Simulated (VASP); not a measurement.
# Al15FeO24 (a cell with a defect) in VASP: single point with PBE

Aim: the single point of Al15FeO24 (a cell with a defect) with PBE.

Program: VASP 6.6.1. These are calculated values, not measurements. Logs are shortened: lines on timing, memory, paths and dates and some standing lists are left out, and cuts for length are marked.

**1. The cell of the first run**

The cell holds a defect, 40 atoms: a = 6.999 Å, b = 6.999 Å, c = 6.999 Å, α = 85.72°, β = 85.72°, γ = 85.72°.

**2. Single point, PBE, collinear spin, ferromagnetic start**

File INCAR:

```
SYSTEM = Al15FeO24
PREC     = Accurate       ! precision mode
ENCUT    = 520            ! plane-wave cutoff, eV
EDIFF    = 1E-6           ! SCF threshold, eV
ISMEAR   = -1             ! smearing method
SIGMA    = 0.01           ! smearing width, eV
LREAL    = Auto         
LASPH    = .TRUE.         ! aspherical terms in the spheres
NELM     = 150            ! most SCF steps
ALGO     = Normal         ! electronic algorithm
ISIF     = 2              ! what is computed and relaxed
LWAVE    = .FALSE.        ! write WAVECAR
LCHARG   = .FALSE.        ! write CHGCAR
ISPIN    = 2              ! spin polarisation
MAGMOM   = 4 0 0 0 0 0 0 0 0 0 0 0 0 0 0 0 0 0 0 0 0 0 0 0 0 0 0 0 0 0 0 0 0 0 0 0 0 0 0 0 ! initial moments
LORBIT   = 11             ! projections on sites
LMAXMIX  = 4              ! l up to which the mixer works
GGA      = PE             ! functional
NELECT   = 198.0        
NBANDS   = 128            ! bands
```

File KPOINTS:

```
Automatic mesh
0
G
  3 3 3
  0 0 0
```

File POSCAR:

```
Al15FeO24
1.0
   -4.7605000000     -2.7484759565      4.3318666667
    4.7605000000     -2.7484759565      4.3318666667
    0.0000000000      5.4969519129      4.3318666667
Fe Al O
1 15 24
Direct
    0.3521600000      0.3521600000      0.3521600000
    0.8521600000      0.8521600000      0.3521600000
    0.8521600000      0.3521600000      0.8521600000
    0.3521600000      0.8521600000      0.8521600000
    0.1478400000      0.1478400000      0.1478400000
    0.6478400000      0.6478400000      0.1478400000
    0.6478400000      0.1478400000      0.6478400000
    0.1478400000      0.6478400000      0.6478400000
    0.6478400000      0.6478400000      0.6478400000
    0.1478400000      0.1478400000      0.6478400000
    0.1478400000      0.6478400000      0.1478400000
    0.6478400000      0.1478400000      0.1478400000
    0.8521600000      0.8521600000      0.8521600000
    0.3521600000      0.3521600000      0.8521600000
    0.3521600000      0.8521600000      0.3521600000
    0.8521600000      0.3521600000      0.3521600000
    0.5966600000      0.4033400000      0.7500000000
    0.0966600000      0.9033400000      0.7500000000
    0.0966600000      0.4033400000      0.2500000000
    0.5966600000      0.9033400000      0.2500000000
    0.7500000000      0.5966600000      0.4033400000
    0.2500000000      0.0966600000      0.4033400000
    0.2500000000      0.5966600000      0.9033400000
    0.7500000000      0.0966600000      0.9033400000
    0.4033400000      0.7500000000      0.5966600000
    0.9033400000      0.2500000000      0.5966600000
    0.9033400000      0.7500000000      0.0966600000
    0.4033400000      0.2500000000      0.0966600000
    0.4033400000      0.5966600000      0.2500000000
    0.9033400000      0.0966600000      0.2500000000
    0.9033400000      0.5966600000      0.7500000000
    0.4033400000      0.0966600000      0.7500000000
    0.2500000000      0.4033400000      0.5966600000
    0.7500000000      0.9033400000      0.5966600000
    0.7500000000      0.4033400000      0.0966600000
    0.2500000000      0.9033400000      0.0966600000
    0.5966600000      0.2500000000      0.4033400000
    0.0966600000      0.7500000000      0.4033400000
    0.0966600000      0.2500000000      0.9033400000
    0.5966600000      0.7500000000      0.9033400000
```

Potentials or basis: VASP PAW PBE potentials, release 64 (Fe, Al, O).

On the command line:

```console
$ cat potpaw_PBE.64/Fe/POTCAR potpaw_PBE.64/Al/POTCAR potpaw_PBE.64/O/POTCAR > POTCAR
$ mpirun -np 1 vasp_std > vasp.out
```

OUTCAR:

```text
SYSTEM = Al15FeO24
   PREC = Accurate
   ENCUT = 520
   EDIFF = 1E-6
   ISMEAR = -1
   LREAL = Auto
   LASPH = .TRUE.
   NELM = 150
   ISIF = 2
   ISPIN = 2
   LORBIT = 11
   GGA = PE
   NELECT = 198.0

 ion  position               nearest neighbor table
   1  0.352  0.352  0.352-  33 1.85  37 1.85  29 1.85  28 1.97  19 1.97  22 1.97   5 2.66  10 2.79
                            11 2.79  12 2.79   8 3.22   7 3.22   6 3.22
   2  0.852  0.852  0.352-  34 1.85  38 1.85  30 1.85  27 1.97  20 1.97  21 1.97   6 2.66   9 2.79
                            11 2.79  12 2.79   8 3.22   7 3.22   5 3.22
   3  0.852  0.352  0.852-  35 1.85  39 1.85  31 1.85  26 1.97  17 1.97  24 1.97   7 2.66  12 2.79
                            10 2.79   9 2.79   5 3.22   6 3.22   8 3.22
   4  0.352  0.852  0.852-  36 1.85  40 1.85  32 1.85  25 1.97  18 1.97  23 1.97   8 2.66  11 2.79
                            10 2.79   9 2.79   5 3.22   6 3.22   7 3.22
   5  0.148  0.148  0.148-  39 1.85  36 1.85  30 1.85  22 1.97  19 1.97  28 1.97   1 2.66  14 2.79
                            15 2.79  16 2.79   4 3.22   3 3.22   2 3.22
   6  0.648  0.648  0.148-  40 1.85  35 1.85  29 1.85  21 1.97  20 1.97  27 1.97   2 2.66  13 2.79
                            15 2.79  16 2.79   4 3.22   3 3.22   1 3.22
   7  0.648  0.148  0.648-  37 1.85  34 1.85  32 1.85  24 1.97  17 1.97  26 1.97   3 2.66  16 2.79
                            14 2.79  13 2.79   1 3.22   2 3.22   4 3.22
   8  0.148  0.648  0.648-  38 1.85  33 1.85  31 1.85  23 1.97  18 1.97  25 1.97   4 2.66  15 2.79
                            14 2.79  13 2.79   1 3.22   2 3.22   3 3.22
   9  0.648  0.648  0.648-  21 1.85  25 1.85  17 1.85  40 1.97  31 1.97  34 1.97  13 2.66   2 2.79
[... 37 lines left out ...]
  39  0.097  0.250  0.903-   5 1.85   3 1.85  10 1.97  14 1.97
  40  0.597  0.750  0.903-   6 1.85   4 1.85   9 1.97  13 1.97

  LATTYP: Found a trigonal (rhomboedric) cell.
 ALAT       =     6.9986819582
 COS(alpha) =     0.0746572682

  Lattice vectors:

 A1 = (  -4.7605000000,  -2.7484759565,   4.3318666667)
 A2 = (   4.7605000000,  -2.7484759565,   4.3318666667)
 A3 = (   0.0000000000,   5.4969519129,   4.3318666667)

Analysis of symmetry for initial positions (statically):
=====================================================================
 Subroutine PRICEL returns:
 Original cell was already a primitive cell.

 Routine SETGRP: Setting up the symmetry group for a
 trigonal (rhombohedral) supercell.

 Subroutine GETGRP returns: Found  3 space group operations
 (whereof  3 operations were pure point group operations)
 out of a pool of 12 trial point group operations.

The static configuration has the point symmetry C_3 .

Analysis of symmetry for dynamics (positions and initial velocities):
=====================================================================
 Subroutine PRICEL returns:
 Original cell was already a primitive cell.

 Routine SETGRP: Setting up the symmetry group for a
 trigonal (rhombohedral) supercell.

 Subroutine GETGRP returns: Found  3 space group operations
 (whereof  3 operations were pure point group operations)
 out of a pool of 12 trial point group operations.

The dynamic configuration has the point symmetry C_3 .

Analysis of structural, dynamic, and magnetic symmetry:
=====================================================================
 Subroutine PRICEL returns:
 Original cell was already a primitive cell.

 Routine SETGRP: Setting up the symmetry group for a
 trigonal (rhombohedral) supercell.

 Subroutine GETGRP returns: Found  3 space group operations
 (whereof  3 operations were pure point group operations)
 out of a pool of 12 trial point group operations.

The overall configuration has the point symmetry C_3 .

 Subroutine INISYM returns: Found  3 space group operations
 (whereof  3 operations are pure point group operations),
 and found     1 'primitive' translations

----------------------------------------------------------------------------------------

                                     Primitive cell

  volume of cell :     340.0720

  direct lattice vectors                    reciprocal lattice vectors
    -4.760500000 -2.748475957  4.331866667    -0.105030984 -0.060639667  0.076949121
     4.760500000 -2.748475957  4.331866667     0.105030984 -0.060639667  0.076949121
     0.000000000  5.496951913  4.331866667     0.000000000  0.121279334  0.076949121

  length of vectors
     6.998681958  6.998681958  6.998681958     0.143630930  0.143630930  0.143630930
[... 132 lines left out ...]
   ISPIN  =      2    spin polarized calculation?
   LNONCOLLINEAR =      F non collinear calculations
   LSORBIT =      F    spin-orbit coupling
   LASPH  =      T    aspherical Exc in radial PAW
   ENCUT  =  520.0 eV  38.22 Ry    6.18 a.u.  13.01 13.01 13.01*2*pi/ulx,y,z
   NELM   =    150;   NELMIN=  2; NELMDL= -5     # of ELM steps
   EDIFF  = 0.1E-05   stopping-criterion for ELM
   LREAL  =      T    real-space projection
   EDIFFG = 0.1E-04   stopping-criterion for IOM
   NSW    =      0    number of steps for IOM
   IBRION =     -1    ionic relax: 0-MD 1-quasi-New 2-CG
   NFREE  =      0    steps in history (QN), initial steepest desc. (CG)
   ISIF   =      2    stress and relaxation
   ISYM   =      2    0-nonsym 1-usesym 2-fastsym
   POTIM  = 0.5000    time-step for ionic-motion
   TEBEG  =    0.0;   TEEND  =   0.0 temperature during run
   PSTRESS=    0.0 pullay stress
   NELECT =     198.0000    total number of electrons
   NUPDOWN=      -1.0000    fix difference up-down
   EMIN   =  10.00;   EMAX   =-10.00  energy-range for DOS
   EFERMI =   0.00;   METHOD = LEGACY
   ISMEAR =    -1;   SIGMA  =   0.01  broadening in eV -4-tet -1-fermi 0-gaus
   EFERMI_NEDOS =   21; number of points for ismear=-14 and -15
   IALGO  =     38    algorithm
   IMIX   =      4    mixing-type and parameters
     AMIX     =   0.40;   BMIX     =  1.00
     AMIX_MAG =   1.60;   BMIX_MAG =  1.00
  volume/ion in A,a.u.               =       8.50        57.37
  Fermi-wavevector in a.u.,A,eV,Ry     =   1.367014  2.583282 25.425576  1.868727
  Thomas-Fermi vector in A             =   2.493104
   LORBIT       =     11    0 simple, 1 ext, 2 COOP (PROOUT), +10 PAW based schemes
   GGA     = PE    functional components
   LHFCALC =     F    Hartree Fock is set to
   AEXX    =    0.0000 exact exchange contribution
   IVDW    =     0    specifies the selected vdW correction
   LEPSILON=     F    determine dielectric tensor
   LRPA    =     F    only Hartree local field effects (RPA)
 spin polarized calculation
  energy-cutoff  :      520.00
  volume of cell :      340.07
 maximum number of plane-waves:      9172
 NGX is ok and might be reduce to    54
   NGX = 27   NGY = 27   NGZ = 27

 number of electron     197.9999911 magnetization       4.0001082

 Free energy of the ion-electron system (eV)
  ---------------------------------------------------
  ext. energy  EPLUGINS =         0.00000000
  ---------------------------------------------------
  free energy    TOTEN  =      -287.63818417 eV

  energy without entropy =     -287.62663376  energy(sigma->0) =     -287.63240897

 E-fermi :  11.4285     XC(G=0): -11.7733

 val. band max:       11.4282234869   @ k =   0.3333   0.0000   0.0000
 cond. band min:      11.4295955223   @ k =  -0.3333   0.3333   0.3333
 fundamental gap:      0.0013720354
 Fermi energy:        11.4285190723

 spin component 1

 k-point     1 :       0.0000    0.0000    0.0000
  band No.  band energies     occupation
      1     -13.3408      1.00000
      2     -12.1980      1.00000
      3     -12.1980      1.00000
      4     -12.0534      1.00000
      5     -11.5752      1.00000
      6     -11.5752      1.00000
[... 673 lines left out ...]
    110      15.8110      0.00000
    111      15.8502      0.00000
 Fermi energy:        11.4285190723

 spin component 2

 k-point     1 :       0.0000    0.0000    0.0000
  band No.  band energies     occupation
      1     -13.3291      1.00000
      2     -12.1888      1.00000
      3     -12.1888      1.00000
      4     -12.0323      1.00000
      5     -11.5690      1.00000
      6     -11.5690      1.00000
[... 673 lines left out ...]
    110      15.8391      0.00000
    111      15.8900      0.00000
 [bands above 111 left out]

------------------------ aborting loop because EDIFF is reached ----------------------------------------

  FORCE on cell =-STRESS in cart. coord.  units (eV):
  Direction    XX          YY          ZZ          XY          YZ          ZX
  --------------------------------------------------------------------------------------
  -------------------------------------------------------------------------------------
  Total       38.6679089     38.6679089     36.8635298      0.0000377     -0.0000000      0.0000000
  in kB      182.1756916    182.1756916    173.6747402      0.0001775     -0.0000000      0.0000000
  external PRESSURE =     179.3420411 kB  Pullay stress =       0.0000000 kB

 VOLUME and BASIS-vectors are now :
 -----------------------------------------------------------------------------
  energy-cutoff  :      520.00
  volume of cell :      340.07
      direct lattice vectors                 reciprocal lattice vectors
    -4.760500000 -2.748475957  4.331866667    -0.105030984 -0.060639667  0.076949121
     4.760500000 -2.748475957  4.331866667     0.105030984 -0.060639667  0.076949121
     0.000000000  5.496951913  4.331866667     0.000000000  0.121279334  0.076949121

 POSITION                                       TOTAL-FORCE (eV/Angst)
 -----------------------------------------------------------------------------------
      0.00000     -0.00000      4.57653        -0.000000     -0.000000      0.507859
      0.00000     -2.74848      8.90840         0.046319     -0.078782      0.031476
     -2.38025      1.37424      8.90840        -0.091387     -0.000723      0.031476
      2.38025      1.37424      8.90840         0.045068      0.079504      0.031476
      0.00000     -0.00000      1.92127        -0.000000     -0.000000      1.178732
      0.00000     -2.74848      6.25314         0.292094      0.756253     -0.384097
[... 32 lines left out ...]
      0.72998      4.01283      5.41483         0.104796      0.242314     -0.291692
      0.72998      1.26435      9.74670        -0.063278     -0.259632      0.038705
 -----------------------------------------------------------------------------------
    total drift:                                0.000000      0.000000     -0.000092

  FREE ENERGIE OF THE ION-ELECTRON SYSTEM (eV)
  ---------------------------------------------------
  free  energy   TOTEN  =      -287.6381841733 eV

  energy  without entropy=     -287.6266337604  energy(sigma->0) =     -287.63240897

 total charge

# of ion       s       p       d       tot
------------------------------------------
    1        0.421   0.690   6.438   7.549
    2        0.315   0.407   0.000   0.722
    3        0.315   0.407   0.000   0.722
    4        0.315   0.407   0.000   0.722
    5        0.314   0.406   0.000   0.720
    6        0.316   0.407   0.000   0.724
[... 32 lines left out ...]
   39        1.550   3.651   0.000   5.201
   40        1.549   3.652   0.000   5.201
--------------------------------------------------
tot         42.361  94.326   6.438 143.125

 magnetization (x)

# of ion       s       p       d       tot
------------------------------------------
    1        0.011   0.026   3.395   3.433
    2        0.000   0.000   0.000   0.000
    3        0.000   0.000   0.000   0.000
    4        0.000   0.000   0.000   0.000
    5        0.001  -0.000   0.000   0.001
    6        0.001   0.001   0.000   0.002
[... 32 lines left out ...]
   39        0.001   0.003   0.000   0.004
   40        0.000   0.001   0.000   0.001
--------------------------------------------------
tot          0.078   0.316   3.395   3.789
```

Wall time 9.3 min (1 thread of Intel Xeon 6975P-C (Granite Rapids), shared host); peak memory 0.73 GiB.

What came out:

```yaml
Free_energy: -287.6382 eV
Largest_force: 4.236 eV/Å
Net_moment: 4.00 μB per cell
Site_moments: Fe +3.43; Al +0.00, +0.01 (each value once); O +0.00, +0.04, +0.05 (each value once) μB
Valence_electrons_inside_the_program's_atomic_spheres: Fe 7.55; Al 0.72, 0.73 (each value once); O 5.20, 5.19, 5.18 (each value once)
```

Forces in eV/Å, atoms in the order of the input:
```
Fe   0.000  0.000  0.508
Al   0.046 -0.079  0.031
Al  -0.091 -0.001  0.031
Al   0.045  0.080  0.031
Al   0.000  0.000  1.179
Al   0.292  0.756 -0.384
Al   0.509 -0.631 -0.384
Al  -0.801 -0.125 -0.384
Al   0.000  0.000 -0.266
Al   0.061 -1.198  0.304
Al  -1.068  0.546  0.304
Al   1.007  0.652  0.304
Al   0.000  0.000 -0.036
Al   0.061  0.106 -0.197
Al   0.061 -0.106 -0.197
Al  -0.123  0.000 -0.197
O   -0.105 -0.115  0.275
O    0.026  0.201 -0.071
O    2.257  0.117 -2.142
O   -0.265 -0.195  0.171
O    0.153 -0.034  0.275
O   -1.229  1.896 -2.142
O    0.302 -0.132  0.171
O   -0.187 -0.078 -0.071
O   -0.047  0.149  0.275
O   -0.036  0.328  0.171
O    0.161 -0.123 -0.071
O   -1.027 -2.013 -2.142
O    2.110 -3.130  1.923
O   -0.262 -0.030 -0.292
O    0.256  0.075  0.039
O   -0.310  0.176 -0.119
O    1.656  3.392  1.923
O   -0.193  0.185  0.039
O    0.003 -0.356 -0.119
O    0.157 -0.212 -0.292
O   -3.766 -0.262  1.923
O    0.307  0.180 -0.119
O    0.105  0.242 -0.292
O   -0.063 -0.260  0.039
```

Caveat: the cell carries a net charge on a neutralising background, which shifts energy and pressure; the cell is charged against a uniform background, so pressure and absolute levels hang on convention; semilocal functionals often make such compounds metallic where correlation or magnetic order opens a gap, which also shifts bond lengths.
